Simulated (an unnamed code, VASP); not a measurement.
**YPO4 (I4_1/amd): VASP beside the unnamed code**

Wanted: the spread between two codes on one cell, functional and k mesh. The cell is taken from a series of runs on this material, whose earlier steps may have relaxed, scaled, displaced or heated it; both programs get it as it stands.

Calculated with the unnamed code; plane waves, with VASP 6.6.1 beside it; HSE06.

**1. Set-up**

It takes space group I4_1/amd (No. 141, tetragonal). Conventional cell: a = 6.892 Å, b = 6.892 Å, c = 6.001 Å, α = 90.00°, β = 90.00°, γ = 90.00°. Nearest to Y lie 8 O at 2.30 to 2.37 Å. Nearest to P lie 4 O at 1.55 Å. Nearest to O lie 1 P at 1.55 Å and 2 Y at 2.30 to 2.37 Å. Farther neighbours and most contacts between anions are not listed.

**2. The unnamed code: single point, HSE06**

The unnamed code runs on its PAW soft_1 files.

With cell and atoms fixed, the geometry can't cause a difference; cores, projectors, grids and the points listed under the comparison can.

The input, input.yaml:

```yaml
crystal:
  lattice:
    - [-3.4458878135, 3.4458878135, 3.0007057034]
    - [3.4458878135, -3.4458878135, 3.0007057034]
    - [3.4458878135, 3.4458878135, -3.0007057034]
  atoms:
    - { symbol: "Y", position: [0.0, 0.0, 0.0] }
    - { symbol: "Y", position: [0.75, 0.25, 0.5] }
    - { symbol: P, position: [0.25, 0.75, 0.5] }
    - { symbol: P, position: [0.5, 0.5, 0.0] }
    - { symbol: O, position: [0.1633294308, 0.3387644786, 0.8245649521] }
    - { symbol: O, position: [0.0887644786, 0.7641995265, 0.6754350479] }
    - { symbol: O, position: [0.0887644786, 0.4133294308, 0.3245649521] }
    - { symbol: O, position: [0.5141995265, 0.3387644786, 0.1754350479] }
    - { symbol: O, position: [0.6612355214, 0.4858004735, 0.8245649521] }
    - { symbol: O, position: [0.5866705692, 0.9112355214, 0.6754350479] }
    - { symbol: O, position: [0.2358004735, 0.9112355214, 0.3245649521] }
    - { symbol: O, position: [0.6612355214, 0.8366705692, 0.1754350479] }
basis:
  ecutwfc: 420
  xc_grid: 2
hamiltonian:
  xc: hse06
  pseudopotentials: { kind: paw, paw: { folder: soft_1 } }
kpoints:
  mp_grid: { grid: [4, 4, 4] }
scf:
  occupations: { method: fermi_dirac, width: 0.01 }
  max_iter: 150
output:
  forces: true
  stress: true
checkpoint:
  write: "../hse06.run"
  compress: false
  write_wavefunctions: false
  write_every: 100000
```

Run with:

```bash
$ dft run input.yaml --threads 4 --pin off --max-ram 15073MiB --backend cpu --events-out ev --progress --plain --runs-dir out
```

Numbers of over 12 decimals in the logs are rounded to 6 here.

Output:

```text
Warning: output.stress: scf.convergence.dr2_threshold = 1e-7 eV (the SCF's general default) is looser than the 1.2e-9 eV advised for a printed stress (1e-10 eV for each atom of the cell: 12). What an SCF threshold leaves in a stress goes as its square root, and in the free energy as the threshold itself, and one threshold admits the most on a small cell: [figures from the program's tests cut] Set scf.convergence.dr2_threshold to 1.2e-9 eV or tighter. The threshold is an SCF's pass mark: one that does not reach it within its budget of iterations ends unconverged, or closes short of it on a stop that the run arms, and scf.convergence.dr2_threshold's page says what that costs each kind of run
Warning: output.stress: scf.exx.energy_threshold = 1e-6 eV is looser than the 1.2e-7 eV advised for a stress under a hybrid functional (1e-8 eV for each atom of the cell: 12). Every SCF of the exchange loop can meet its threshold on dr2 while the loop round them stops early: no threshold on dr2 bounds what that leaves in the stress. Set scf.exx.energy_threshold to 1.2e-7 eV or tighter. The threshold is the loop's pass mark: a loop that does not reach it within its budget of cycles ends unconverged, and scf.exx.energy_threshold's page has the law
Engine: dft, aarch64-unknown-linux-gnu
Pseudopotentials: kind: paw
Pseudopotential: Y, paw, valence charge 11, recommended cutoff 420 eV (normal), soft_1/Y.paw
Pseudopotential: P, paw, valence charge 5, recommended cutoff 420 eV (normal), soft_1/P.paw
Pseudopotential: O, paw, valence charge 6, recommended cutoff 420 eV (normal), soft_1/O.paw
Functional definition: HSE06
  parameter a = 0.25
  parameter omega = 0.11/bohr
  exchange = pbe_x - a*pbe_x_sr(omega) + a*exact_x_sr(omega)
  correlation = pbe_c
Crystal: 12 atoms, lattice volume = 142.523 Å³
Basis set: ecut = 420 eV, 2783 PW (Γ), exchange–correlation on 80×80×80 points (8 copies of the dense FFT grid, shifted against one another)
Bands: 52, of which v1, the nominal top of the filled ones, is band 40 counted from 1 (39 counted from 0)
Symmetry: 16 space group operations
Space group: I41/amd (ITA 141), of the structure as read, at distance tolerance 5.2e-5 Å
k-points: 13 of 64
Non-local potential: Y, projectors of the file, l = 0: 3, l = 1: 2, l = 2: 2, l = 3: 1
Non-local potential: P, projectors of the file, l = 0: 2, l = 1: 2, l = 2: 1
Non-local potential: O, projectors of the file, l = 0: 2, l = 1: 2, l = 2: 1
PAW form: soft (Blöchl's): semilocal exchange-correlation on the pseudo side does not see the compensation charge
PAW frozen core: Y, regenerated for the run's functional, and the local potential with it (the file was generated under x = pbe(κ = 0.804, μ = 0.219515), c = pbe(β = 0.066725))
PAW frozen core: P, regenerated for the run's functional, and the local potential with it (the file was generated under x = pbe(κ = 0.804, μ = 0.219515), c = pbe(β = 0.066725))
PAW frozen core: O, regenerated for the run's functional, and the local potential with it (the file was generated under x = pbe(κ = 0.804, μ = 0.219515), c = pbe(β = 0.066725))
PAW one-centre angular grid: Y, 590 points (default); XC on 64 Gauss nodes
PAW one-centre angular grid: P, 110 points (default); XC on 64 Gauss nodes
PAW one-centre angular grid: O, 110 points (default); XC on 96 Gauss nodes
Initial density: superposition of atomic densities (chi_scale 0.1, normalization cell, long waves kept (reshape's long-wave potential 0.01 eV rms))
Initial wavefunctions: pseudopotential atomic-orbital guess
Functional: x = pbe(κ = 0.804, μ = 0.219515), c = pbe(β = 0.066725), warm-up for x = pbe(κ = 0.804, μ = 0.219515) + 0.25 (exact − pbe) at short range (hse, ω = 0.207870 Å⁻¹), c = pbe(β = 0.066725); HSE06 as pw.x's `hse` composes it (authors' and Libxc's form: `xc: wpbeh`)
SCF iter   1: F=—  HF=-13769.003906 eV  |F-HF|=—  |Δ(HF+E_count)|=         —  Δρ=9.26e-2  dr2=1.62e1  ethr=1.00e-1  ⟨swp⟩=4.7  Hψ=2080  notcnv=0
preconditioner: auto → none  [insulator: Δε(μ)=5.486 eV  Ē_g=16.350 eV  σ=0.010 eV  W_gap=1.00  n_scr=42 (ndim 8)  ℏωp=27.1 eV  f_vac=0.000  D(μ)=0.00/eV (n_scr^D=0)]
iter 2 solved again at ethr=1.88e-3 eV; its pass at ethr=2.02e-2 eV (dr2=1.50e0 eV) is discarded
SCF iter   2: F=—  HF=-13764.921196 eV  |F-HF|=—  |Δ(HF+E_count)|=    4.08e0  Δρ=4.47e-2  dr2=1.53e0  ethr=1.88e-3  ⟨swp⟩=2.2  Hψ=3424  notcnv=0
SCF iter   3: F=—  HF=-13764.642506 eV  |F-HF|=—  |Δ(HF+E_count)|=   2.79e-1  Δρ=1.69e-2  dr2=1.98e-1  ethr=1.88e-3  ⟨swp⟩=3.8  Hψ=1685  notcnv=0  defer=1
SCF iter   4: F=—  HF=-13764.691581 eV  |F-HF|=—  |Δ(HF+E_count)|=   4.91e-2  Δρ=3.72e-3  dr2=1.03e-2  ethr=2.47e-4  ⟨swp⟩=3.7  Hψ=1547  notcnv=0  defer=1
SCF iter   5: F=-13764.696704 eV  HF=-13764.696629 eV  |F-HF|=7.49e-5  |Δ(HF+E_count)|=   5.05e-3  Δρ=4.60e-4  dr2=1.47e-4  ethr=1.29e-5  ⟨swp⟩=6.1  Hψ=2015  notcnv=0  defer=2
SCF 1 stopped early in 5 iterations: F = -13764.696704 eV  dr2 = 1.47e-4
  greatest PAW one-centre occupation: 0.993 electrons in one spin orbital (limit 2), on the Y atom at site 1 (counted from 0), in its partial waves of l = 0
Initial density: handed on by an earlier stage of this run
Initial wavefunctions: those handed on with the density
Functional: x = pbe(κ = 0.804, μ = 0.219515) + 0.25 (exact − pbe) at short range (hse, ω = 0.207870 Å⁻¹), c = pbe(β = 0.066725); HSE06 as pw.x's `hse` composes it (authors' and Libxc's form: `xc: wpbeh`)
Exchange kernel: α = 0.2500, screened, ω = 0.2079 Å⁻¹, Wigner–Seitz truncation, v(0) = 1046.4811 eV·Å³, q-mesh 4×4×4, nearest image of the exchange supercell L = 22.89 Å, pair-density grid 24×24×24, without the augmentation charges, whose exchange is taken in its separable form by FFT convolution over the k-point mesh (sized by the pseudopotential files, 32×36×36 at the most), smooth part of the exact exchange by density-matrix convolution
Frozen-core exchange: fock
SCF iter   1: F=—  HF=-13770.192742 eV  |F-HF|=—  |Δ(HF+E_count)|=         —  Δρ=9.05e-3  dr2=1.18e-1  ethr=1.83e-6  ⟨swp⟩=7.2  Hψ=3367  notcnv=0
preconditioner: auto → none  [insulator: Δε(μ)=8.099 eV  Ē_g=19.385 eV  σ=0.010 eV  W_gap=1.00  n_scr=42 (ndim 8)  ℏωp=27.1 eV  f_vac=0.037  D(μ)=0.00/eV (n_scr^D=0)]
SCF iter   2: F=—  HF=-13770.149517 eV  |F-HF|=—  |Δ(HF+E_count)|=   4.32e-2  Δρ=3.60e-3  dr2=9.51e-3  ethr=1.83e-6  ⟨swp⟩=5.0  Hψ=2869  notcnv=0
SCF iter   3: F=—  HF=-13770.178025 eV  |F-HF|=—  |Δ(HF+E_count)|=   2.85e-2  Δρ=1.18e-3  dr2=1.99e-3  ethr=1.83e-6  ⟨swp⟩=4.6  Hψ=2325  notcnv=0
SCF iter   4: F=—  HF=-13770.177342 eV  |F-HF|=—  |Δ(HF+E_count)|=   6.82e-4  Δρ=1.66e-4  dr2=8.04e-5  ethr=1.83e-6  ⟨swp⟩=3.1  Hψ=1699  notcnv=0
SCF iter   5: F=—  HF=-13770.177777 eV  |F-HF|=—  |Δ(HF+E_count)|=   4.35e-4  Δρ=2.60e-4  dr2=8.13e-5  ethr=4.63e-8  ⟨swp⟩=4.7  Hψ=2187  notcnv=0
SCF iter   6: F=-13770.177751 eV  HF=-13770.177751 eV  |F-HF|=9.01e-9  |Δ(HF+E_count)|=   2.63e-5  Δρ=2.03e-5  dr2=1.73e-6  ethr=4.63e-8  ⟨swp⟩=4.0  Hψ=1799  notcnv=0
SCF 2 stopped early in 6 iterations: F = -13770.177751 eV  dr2 = 1.73e-6
  Residual-converged pass: ⟨swp⟩=4.1  Hψ=1829  notcnv=0  max |occ|·‖R‖ = 6.6e-6 eV (tolerance 6.7e-6 eV)  dr2=1.73e-6  dr2_onsite=6.61e-8  max |Δocc| = 0.0e0
  greatest PAW one-centre occupation: 0.995 electrons in one spin orbital (limit 2), on the Y atom at site 1 (counted from 0), in its partial waves of l = 0
hybrid outer 1: dexx = +3.444e-2 eV, tail = 5.73e-5 eV
Exchange kernel: α = 0.2500, screened, ω = 0.2079 Å⁻¹, Wigner–Seitz truncation, v(0) = 1046.4811 eV·Å³, q-mesh 4×4×4, nearest image of the exchange supercell L = 22.89 Å, pair-density grid 24×24×24, without the augmentation charges, whose exchange is taken in its separable form by FFT convolution over the k-point mesh (sized by the pseudopotential files, 32×36×36 at the most), smooth part of the exact exchange by density-matrix convolution
Frozen-core exchange: fock
SCF iter   1: F=—  HF=-13770.178005 eV  |F-HF|=—  |Δ(HF+E_count)|=         —  Δρ=6.38e-5  dr2=1.53e-6  ethr=3.58e-7  ⟨swp⟩=6.2  Hψ=1635  notcnv=0
preconditioner: auto → none  [insulator: Δε(μ)=7.992 eV  Ē_g=19.297 eV  σ=0.010 eV  W_gap=1.00  n_scr=42 (ndim 8)  ℏωp=27.1 eV  f_vac=0.043  D(μ)=0.00/eV (n_scr^D=0)]
SCF iter   2: F=—  HF=-13770.178006 eV  |F-HF|=—  |Δ(HF+E_count)|=   9.02e-7  Δρ=2.72e-5  dr2=3.81e-7  ethr=1.58e-9  ⟨swp⟩=4.0  Hψ=1994  notcnv=0
SCF iter   3: F=—  HF=-13770.178007 eV  |F-HF|=—  |Δ(HF+E_count)|=   4.95e-7  Δρ=7.46e-6  dr2=2.24e-8  ethr=4.18e-10  ⟨swp⟩=4.5  Hψ=1648  notcnv=0  defer=7
SCF iter   4: F=-13770.178007 eV  HF=-13770.178007 eV  |F-HF|=3.49e-9  |Δ(HF+E_count)|=   6.18e-9  Δρ=3.14e-6  dr2=5.02e-9  ethr=2.33e-11  ⟨swp⟩=3.5  Hψ=1725  notcnv=0  defer=2
SCF 3 converged in 4 iterations: F = -13770.178007 eV  dr2 = 5.02e-9
  Residual-converged pass: ⟨swp⟩=3.5  Hψ=1614  notcnv=0  max |occ|·‖R‖ = 1.1e-6 eV (tolerance 1.1e-6 eV)  dr2=5.08e-9  dr2_onsite=1.56e-9  max |Δocc| = 0.0e0
hybrid outer 2: dexx = +7.761e-7 eV, tail = 3.46e-8 eV, Δε = 2.36e-3 eV (about 6.35e-5 eV left of the loop's levels), ΔF = 2.06e-3 eV/Å (tail 3.47e-4)
hybrid SCF converged: 2 outer / 10 inner (+5 warm-up), last move |dexx| = 7.76e-7 eV, tail = 3.46e-8 eV
Stability not checked: this state was not tested for a lower state beside it, because the functional holds exact exchange (a hybrid, or Hartree-Fock), whose exchange loop this test does not read (fock_operator; see scf.lower_state_search)
Free energy (F): -13770.178007 eV
Frozen-core exchange: fock
Harris-Foulkes:  -13770.178007 eV  (|F-HF|=3.49e-9)
Internal energy: -13770.178007 eV  (E = F + TS)
E sigma→0 (E₀):  -13770.178007 eV
Fermi energy:    9.537966 eV
--- Per-component energies (eV) ---
  E_band       = -439.909269
  E_kinetic    = 2167.449061
  E_local      = -4183.966332  (includes V_loc(G=0)·N_el)
  E_nonlocal   = 516.434682
  E_hartree    = 1467.941205
  E_xc         = -872.815784
  E_vxc        = -1019.348896  (∫ρ·V_xc dr)
  E_exx        = -230.910052  (= α·E_x^exact, valence–valence)
  E_paw        = -8042.468858  (= ΣΔE_a)
  E_vpaw       = -394.548731  (= ΣTr[D̂ρ^β])
  E_aug_tail   = 0.006336  (compensation charges beyond the density's cutoff)
  E_ewald      = -4590.722483
  E_core_change = -1.125780  (= ΣΔE_core)
  E_smearing   = -0.000000  (= −TS)
  E_closure    = -0.000002  (closes the sum)
  Σ components = -13770.178007   (vs F -13770.178007, Δ=0.00e0)
--- Forces (eV/Å), atoms counted from 1 ---
  atom   1  Y      0.00000000    -0.00000000     0.00000000
  atom   2  Y      0.00000000     0.00000000     0.00000000
  atom   3  P      0.00000000     0.00000000     0.00000000
  atom   4  P      0.00000000    -0.00000000     0.00000000
  atom   5  O     -0.00000000     0.54705344     0.43857402
  atom   6  O     -0.54705344     0.00000000     0.43857402
  atom   7  O      0.54705344    -0.00000000     0.43857402
  atom   8  O      0.00000000    -0.54705344     0.43857402
  atom   9  O      0.54705344    -0.00000000    -0.43857402
  atom  10  O     -0.00000000    -0.54705344    -0.43857402
  atom  11  O      0.00000000     0.54705344    -0.43857402
  atom  12  O     -0.54705344     0.00000000    -0.43857402
  max |Σ_I F_I| component: 2.22e-16 eV/Å
--- Stress (GPa, compression-positive) ---
       -0.781446       0.000000       0.000000
        0.000000      -0.781446       0.000000
        0.000000       0.000000      -1.114770
  P = ⅓ Tr σ = -0.8926 GPa (-8.926 kbar)
--- Band table (eV; the first three rows and the last of 13) ---
  k-point 0: bands = [... 36 lower, 5.0065, 5.0358, 5.0358, 5.5488, 13.5961, 13.7965]
  k-point 1: bands = [... 36 lower, 4.9554, 4.9828, 5.0113, 5.3568, 13.5411, 14.0696]
  k-point 2: bands = [... 36 lower, 4.7748, 4.7748, 5.0598, 5.0598, 13.5880, 13.5880]
  k-point 12: bands = [... 36 lower, 4.4884, 4.4884, 4.8542, 4.8542, 14.3805, 14.3805]
  guard bands above this table: 10 of the run's 52 bands. The solve was not asked for them (output.publish_guard_bands: true or output.eigenvalues: true publishes all)
```

Wall time 31 s (4 threads of Arm Neoverse V2, shared host); peak memory 2.6 GiB.

The run ends at a pressure of -0.89 GPa, with forces up to 0.70 eV/Å.

(Continued in part 2 of 2.)

[Lines on the potential files, build, host, timing and source positions are cut from VASP's logs without a mark.]

[Logs are printed without paths, hosts, clocks, repeated set-up lines and the standing remarks that a program may print on its own settings, such as how far it seeks lower states.]

[Hosts, paths, dates, database ids (printed as entryN), source tags and the programs' standing remarks are cut or masked in the printed files.]

[VASP runs that did not converge can be left out without a line of their own.]
